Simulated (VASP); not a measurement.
# LuZn (Pm-3m) in VASP: single point with PBEsol

Aim: the single point of LuZn with PBEsol.

Program: VASP 6.6.1. These are calculated values, not measurements. Logs are shortened: lines on timing, memory, paths and dates and some standing lists are left out, and cuts for length are marked.

### Step 1. Starting point

It takes space group Pm-3m (No. 221, cubic). The conventional cell has a = 3.491 Å, b = 3.491 Å, c = 3.491 Å, α = 90.00°, β = 90.00°, γ = 90.00°. Around Lu (site symmetry m-3m) lie 8 Zn at 3.02 Å. Zn (site symmetry m-3m) is surrounded by 8 Lu at 3.02 Å.

### Step 2. Single point, PBEsol

The input, INCAR:

```
PREC     = Accurate       # precision mode
ENCUT    = 520            # plane-wave cutoff, eV
EDIFF    = 1E-6           # SCF threshold, eV
ISMEAR   = 1              # smearing method
SIGMA    = 0.05           # smearing width, eV
LREAL    = False          # projectors in reciprocal space
LASPH    = True           # aspherical terms in the spheres
NELM     = 60             # most SCF steps
ALGO     = Normal         # electronic algorithm
ISIF     = 2              # what is computed and relaxed
LWAVE    = False          # write WAVECAR
LCHARG   = False          # write CHGCAR
GGA      = PS             # functional
NBANDS   = 26             # bands
```

The input, KPOINTS:

```
Automatic mesh
0
Gamma
  6 6 6
```

The input, POSCAR:

```
LuZn
1.0
    3.4910000000      0.0000000000      0.0000000000
    0.0000000000      3.4910000000      0.0000000000
    0.0000000000      0.0000000000      3.4910000000
Lu Zn
1 1
Direct
    0.0000000000      0.0000000000      0.0000000000
    0.5000000000      0.5000000000      0.5000000000
```

Potentials or basis: VASP PAW PBE potentials, release 64 (Lu, Zn).

Launch:

```bash
$ cat potpaw_PBE.64/Lu/POTCAR potpaw_PBE.64/Zn/POTCAR > POTCAR
$ mpirun -np 1 vasp_std > vasp.out
```

OUTCAR:

```text
PREC = Accurate
   ENCUT = 520
   EDIFF = 1E-6
   ISMEAR = 1
   LREAL = False
   LASPH = True
   NELM = 60
   ISIF = 2
   GGA = PS

 ion  position               nearest neighbor table
   1  0.000  0.000  0.000-   2 3.02   2 3.02   2 3.02   2 3.02   2 3.02   2 3.02   2 3.02   2 3.02

   2  0.500  0.500  0.500-   1 3.02   1 3.02   1 3.02   1 3.02   1 3.02   1 3.02   1 3.02   1 3.02

  LATTYP: Found a simple cubic cell.
 ALAT       =     3.4910000000

  Lattice vectors:

 A1 = (   3.4910000000,   0.0000000000,   0.0000000000)
 A2 = (   0.0000000000,   3.4910000000,   0.0000000000)
 A3 = (   0.0000000000,   0.0000000000,   3.4910000000)

Analysis of symmetry for initial positions (statically):
=====================================================================
 Subroutine PRICEL returns:
 Original cell was already a primitive cell.

 Routine SETGRP: Setting up the symmetry group for a
 simple cubic supercell.

 Subroutine GETGRP returns: Found 48 space group operations
 (whereof 48 operations were pure point group operations)
 out of a pool of 48 trial point group operations.

The static configuration has the point symmetry O_h .

Analysis of symmetry for dynamics (positions and initial velocities):
=====================================================================
 Subroutine PRICEL returns:
 Original cell was already a primitive cell.

 Routine SETGRP: Setting up the symmetry group for a
 simple cubic supercell.

 Subroutine GETGRP returns: Found 48 space group operations
 (whereof 48 operations were pure point group operations)
 out of a pool of 48 trial point group operations.

The dynamic configuration has the point symmetry O_h .

 Subroutine INISYM returns: Found 48 space group operations
 (whereof 48 operations are pure point group operations),
 and found     1 'primitive' translations

----------------------------------------------------------------------------------------

                                     Primitive cell

  volume of cell :      42.5451

  direct lattice vectors                    reciprocal lattice vectors
     3.491000000  0.000000000  0.000000000     0.286450874  0.000000000  0.000000000
     0.000000000  3.491000000  0.000000000     0.000000000  0.286450874  0.000000000
     0.000000000  0.000000000  3.491000000     0.000000000  0.000000000  0.286450874

  length of vectors
     3.491000000  3.491000000  3.491000000     0.286450874  0.286450874  0.286450874

  position of ions in fractional coordinates (direct lattice)
     0.000000000  0.000000000  0.000000000
     0.500000000  0.500000000  0.500000000

  ion indices of the primitive-cell ions
   primitive index   ion index
                 1           1
                 2           2

----------------------------------------------------------------------------------------

 KPOINTS: Automatic mesh

Automatic generation of k-mesh.
 Grid dimensions read from file:
 generate k-points for:    6    6    6

 Generating k-lattice:

  Cartesian coordinates                     Fractional coordinates (reciprocal lattice)
     0.047741812  0.000000000  0.000000000     0.166666667  0.000000000  0.000000000
     0.000000000  0.047741812  0.000000000     0.000000000  0.166666667  0.000000000
     0.000000000  0.000000000  0.047741812     0.000000000  0.000000000  0.166666667

  Length of vectors
     0.047741812  0.047741812  0.047741812

  Shift w.r.t. Gamma in fractional coordinates (k-lattice)
     0.000000000  0.000000000  0.000000000

 Subroutine IBZKPT returns following result:
 ===========================================

 Found     20 irreducible k-points:

 Following reciprocal coordinates:
            Coordinates               Weight
  0.000000  0.000000  0.000000      1.000000
  0.166667  0.000000  0.000000      6.000000
  0.333333  0.000000  0.000000      6.000000
  0.500000  0.000000  0.000000      3.000000
  0.166667  0.166667  0.000000     12.000000
  0.333333  0.166667  0.000000     24.000000
[... 12 lines left out ...]
  0.500000  0.500000  0.333333      6.000000
  0.500000  0.500000  0.500000      1.000000
   k-points           NKPTS =     20   k-points in BZ     NKDIM =     20   number of bands    NBANDS=     26
   number of dos      NEDOS =    301   number of ions     NIONS =      2
   total plane-waves  NPLWV =  21952
   dimension x,y,z NGX =    28 NGY =   28 NGZ =   28
   dimension x,y,z NGXF=    56 NGYF=   56 NGZF=   56
   ions per type =               1   1
   NGX,Y,Z   is equivalent  to a cutoff of  13.33, 13.33, 13.33 a.u.
   NGXF,Y,Z  is equivalent  to a cutoff of  26.67, 26.67, 26.67 a.u.
 SYSTEM =  unknown system
   PREC   = accura    normal or accurate (medium, high low for compatibility)
   ISTART =      0    job   : 0-new  1-cont  2-samecut
   ICHARG =      2    charge: 1-file 2-atom 10-const
   ISPIN  =      1    spin polarized calculation?
   LNONCOLLINEAR =      F non collinear calculations
   LSORBIT =      F    spin-orbit coupling
   LASPH  =      T    aspherical Exc in radial PAW
   ENCUT  =  520.0 eV  38.22 Ry    6.18 a.u.   6.49  6.49  6.49*2*pi/ulx,y,z
   NELM   =     60;   NELMIN=  2; NELMDL= -5     # of ELM steps
   EDIFF  = 0.1E-05   stopping-criterion for ELM
   LREAL  =      F    real-space projection
   EDIFFG = 0.1E-04   stopping-criterion for IOM
   NSW    =      0    number of steps for IOM
   IBRION =     -1    ionic relax: 0-MD 1-quasi-New 2-CG
   NFREE  =      0    steps in history (QN), initial steepest desc. (CG)
   ISIF   =      2    stress and relaxation
   ISYM   =      2    0-nonsym 1-usesym 2-fastsym
   POTIM  = 0.5000    time-step for ionic-motion
   TEBEG  =    0.0;   TEEND  =   0.0 temperature during run
   PSTRESS=    0.0 pullay stress
   NELECT =      37.0000    total number of electrons
   NUPDOWN=      -1.0000    fix difference up-down
   EMIN   =  10.00;   EMAX   =-10.00  energy-range for DOS
   EFERMI =   0.00;   METHOD = LEGACY
   ISMEAR =     1;   SIGMA  =   0.05  broadening in eV -4-tet -1-fermi 0-gaus
   EFERMI_NEDOS =   21; number of points for ismear=-14 and -15
   IALGO  =     38    algorithm
   IMIX   =      4    mixing-type and parameters
     AMIX     =   0.40;   BMIX     =  1.00
     AMIX_MAG =   1.60;   BMIX_MAG =  1.00
  volume/ion in A,a.u.               =      21.27       143.55
  Fermi-wavevector in a.u.,A,eV,Ry     =   1.562640  2.952961 33.223294  2.441843
  Thomas-Fermi vector in A             =   2.665529
   LORBIT       =      0    0 simple, 1 ext, 2 COOP (PROOUT), +10 PAW based schemes
   GGA     = PS    functional components
   LHFCALC =     F    Hartree Fock is set to
   AEXX    =    0.0000 exact exchange contribution
   IVDW    =     0    specifies the selected vdW correction
   LEPSILON=     F    determine dielectric tensor
   LRPA    =     F    only Hartree local field effects (RPA)
 non-spin polarized calculation
 Methfessel and Paxton  Order N= 1 SIGMA  =   0.05
  energy-cutoff  :      520.00
  volume of cell :       42.55
 maximum number of plane-waves:      1189
 NGX is ok and might be reduce to    28
   NGX = 13   NGY = 13   NGZ = 13

 number of electron      37.0000012 magnetization

 Free energy of the ion-electron system (eV)
  ---------------------------------------------------
  ext. energy  EPLUGINS =         0.00000000
  ---------------------------------------------------
  free energy    TOTEN  =        -7.19885931 eV

  energy without entropy =       -7.19907163  energy(sigma->0) =       -7.19893009

 E-fermi :   2.5047     XC(G=0): -11.3198

 val. band max:        2.4483775082   @ k =   0.1667   0.1667   0.0000
 cond. band min:       2.5110211943   @ k =   0.5000   0.3333   0.0000
 fundamental gap:      0.0626436861
 Fermi energy:         2.5046629263

 k-point     1 :       0.0000    0.0000    0.0000
  band No.  band energies     occupation
      1     -53.8915      2.00000
      2     -24.4467      2.00000
      3     -24.4467      2.00000
      4     -24.4467      2.00000
      5      -5.3962      2.00000
      6      -4.6991      2.00000
[... 18 lines left out ...]
     25       7.4198      0.00000
     26      10.9387      0.00000

 k-point     2 :       0.1667    0.0000    0.0000
  band No.  band energies     occupation
      1     -53.8894      2.00000
      2     -24.5114      2.00000
      3     -24.4413      2.00000
      4     -24.4413      2.00000
      5      -4.9668      2.00000
      6      -4.6830      2.00000
[... 18 lines left out ...]
     25       9.3332      0.00000
     26      12.3216      0.00000

 k-point     3 :       0.3333    0.0000    0.0000
  band No.  band energies     occupation
      1     -53.8850      2.00000
      2     -24.6382      2.00000
      3     -24.4305      2.00000
      4     -24.4305      2.00000
      5      -4.6508      2.00000
      6      -4.5716      2.00000
[... 18 lines left out ...]
     25      11.4302      0.00000
     26      11.6368      0.00000

 k-point     4 :       0.5000    0.0000    0.0000
  band No.  band energies     occupation
      1     -53.8828      2.00000
      2     -24.7003      2.00000
      3     -24.4251      2.00000
      4     -24.4251      2.00000
      5      -4.6347      2.00000
      6      -4.5233      2.00000
[... 18 lines left out ...]
     25      12.2440      0.00000
     26      13.4411      0.00000
[... 380 lines left out ...]
      1     -53.8701      2.00000
      2     -24.6505      2.00000
      3     -24.5868      2.00000
      4     -24.5836      2.00000
      5      -4.6490      2.00000
      6      -4.5873      2.00000
[... 18 lines left out ...]
     25      11.5360      0.00000
     26      11.7019      0.00000

 k-point    19 :       0.5000    0.5000    0.3333
  band No.  band energies     occupation
      1     -53.8680      2.00000
      2     -24.6428      2.00000
      3     -24.6428      2.00000
      4     -24.5784      2.00000
      5      -4.6365      2.00000
      6      -4.5949      2.00000
[... 18 lines left out ...]
     25       9.5774      0.00000
     26      13.0763      0.00000

 k-point    20 :       0.5000    0.5000    0.5000
  band No.  band energies     occupation
      1     -53.8659      2.00000
      2     -24.6355      2.00000
      3     -24.6355      2.00000
      4     -24.6355      2.00000
      5      -4.6019      2.00000
      6      -4.6019      2.00000
[... 18 lines left out ...]
     25       9.1167      0.00000
     26      10.4291      0.00000

------------------------ aborting loop because EDIFF is reached ----------------------------------------

  FORCE on cell =-STRESS in cart. coord.  units (eV):
  Direction    XX          YY          ZZ          XY          YZ          ZX
  --------------------------------------------------------------------------------------
  -------------------------------------------------------------------------------------
  Total       -0.8183817     -0.8183817     -0.8183817      0.0000000      0.0000000      0.0000000
  in kB      -30.8188851    -30.8188851    -30.8188851      0.0000000      0.0000000      0.0000000
  external PRESSURE =     -30.8188851 kB  Pullay stress =       0.0000000 kB

 VOLUME and BASIS-vectors are now :
 -----------------------------------------------------------------------------
  energy-cutoff  :      520.00
  volume of cell :       42.55
      direct lattice vectors                 reciprocal lattice vectors
     3.491000000  0.000000000  0.000000000     0.286450874  0.000000000  0.000000000
     0.000000000  3.491000000  0.000000000     0.000000000  0.286450874  0.000000000
     0.000000000  0.000000000  3.491000000     0.000000000  0.000000000  0.286450874

 POSITION                                       TOTAL-FORCE (eV/Angst)
 -----------------------------------------------------------------------------------
      0.00000      0.00000      0.00000         0.000000      0.000000      0.000000
      1.74550      1.74550      1.74550         0.000000      0.000000      0.000000
 -----------------------------------------------------------------------------------
    total drift:                               -0.000000      0.000000      0.000000

  FREE ENERGIE OF THE ION-ELECTRON SYSTEM (eV)
  ---------------------------------------------------
  free  energy   TOTEN  =        -7.1988593136 eV

  energy  without entropy=       -7.1990716348  energy(sigma->0) =       -7.19893009
```

It took 17 s on 1 thread of Intel Xeon Platinum 8488C (Sapphire Rapids), shared host; peak memory 0.18 GiB.

Results:

| Property | Result |
| --- | --- |
| Free energy | -7.1989 eV |
| Pressure | -3.1 GPa |
| Band gap on the k mesh | none (metal or under the smearing width) |

Levels at points of the mesh, in eV from the Fermi level:
| k point | band 15 | band 16 | band 17 | band 18 | band 19 | band 20 | band 21 | band 22 |
| --- | --- | --- | --- | --- | --- | --- | --- | --- |
| (0.00, 0.00, 0.00) | -5.10 | -5.10 | -5.08 | 0.09 | 0.09 | 4.85 | 4.85 | 4.85 |
| (0.50, 0.00, 0.00) | -5.06 | -5.06 | -4.33 | -4.25 | 0.58 | 1.66 | 1.66 | 5.06 |
| (0.50, 0.50, 0.00) | -5.07 | -5.06 | -4.02 | -0.49 | -0.49 | -0.24 | 3.23 | 3.23 |
| (0.50, 0.50, 0.50) | -5.07 | -5.07 | -1.94 | -1.94 | -1.94 | -0.11 | 4.95 | 4.95 |

Caveat: the PAW data sets were made with another functional, which shifts forces and pressure a little.
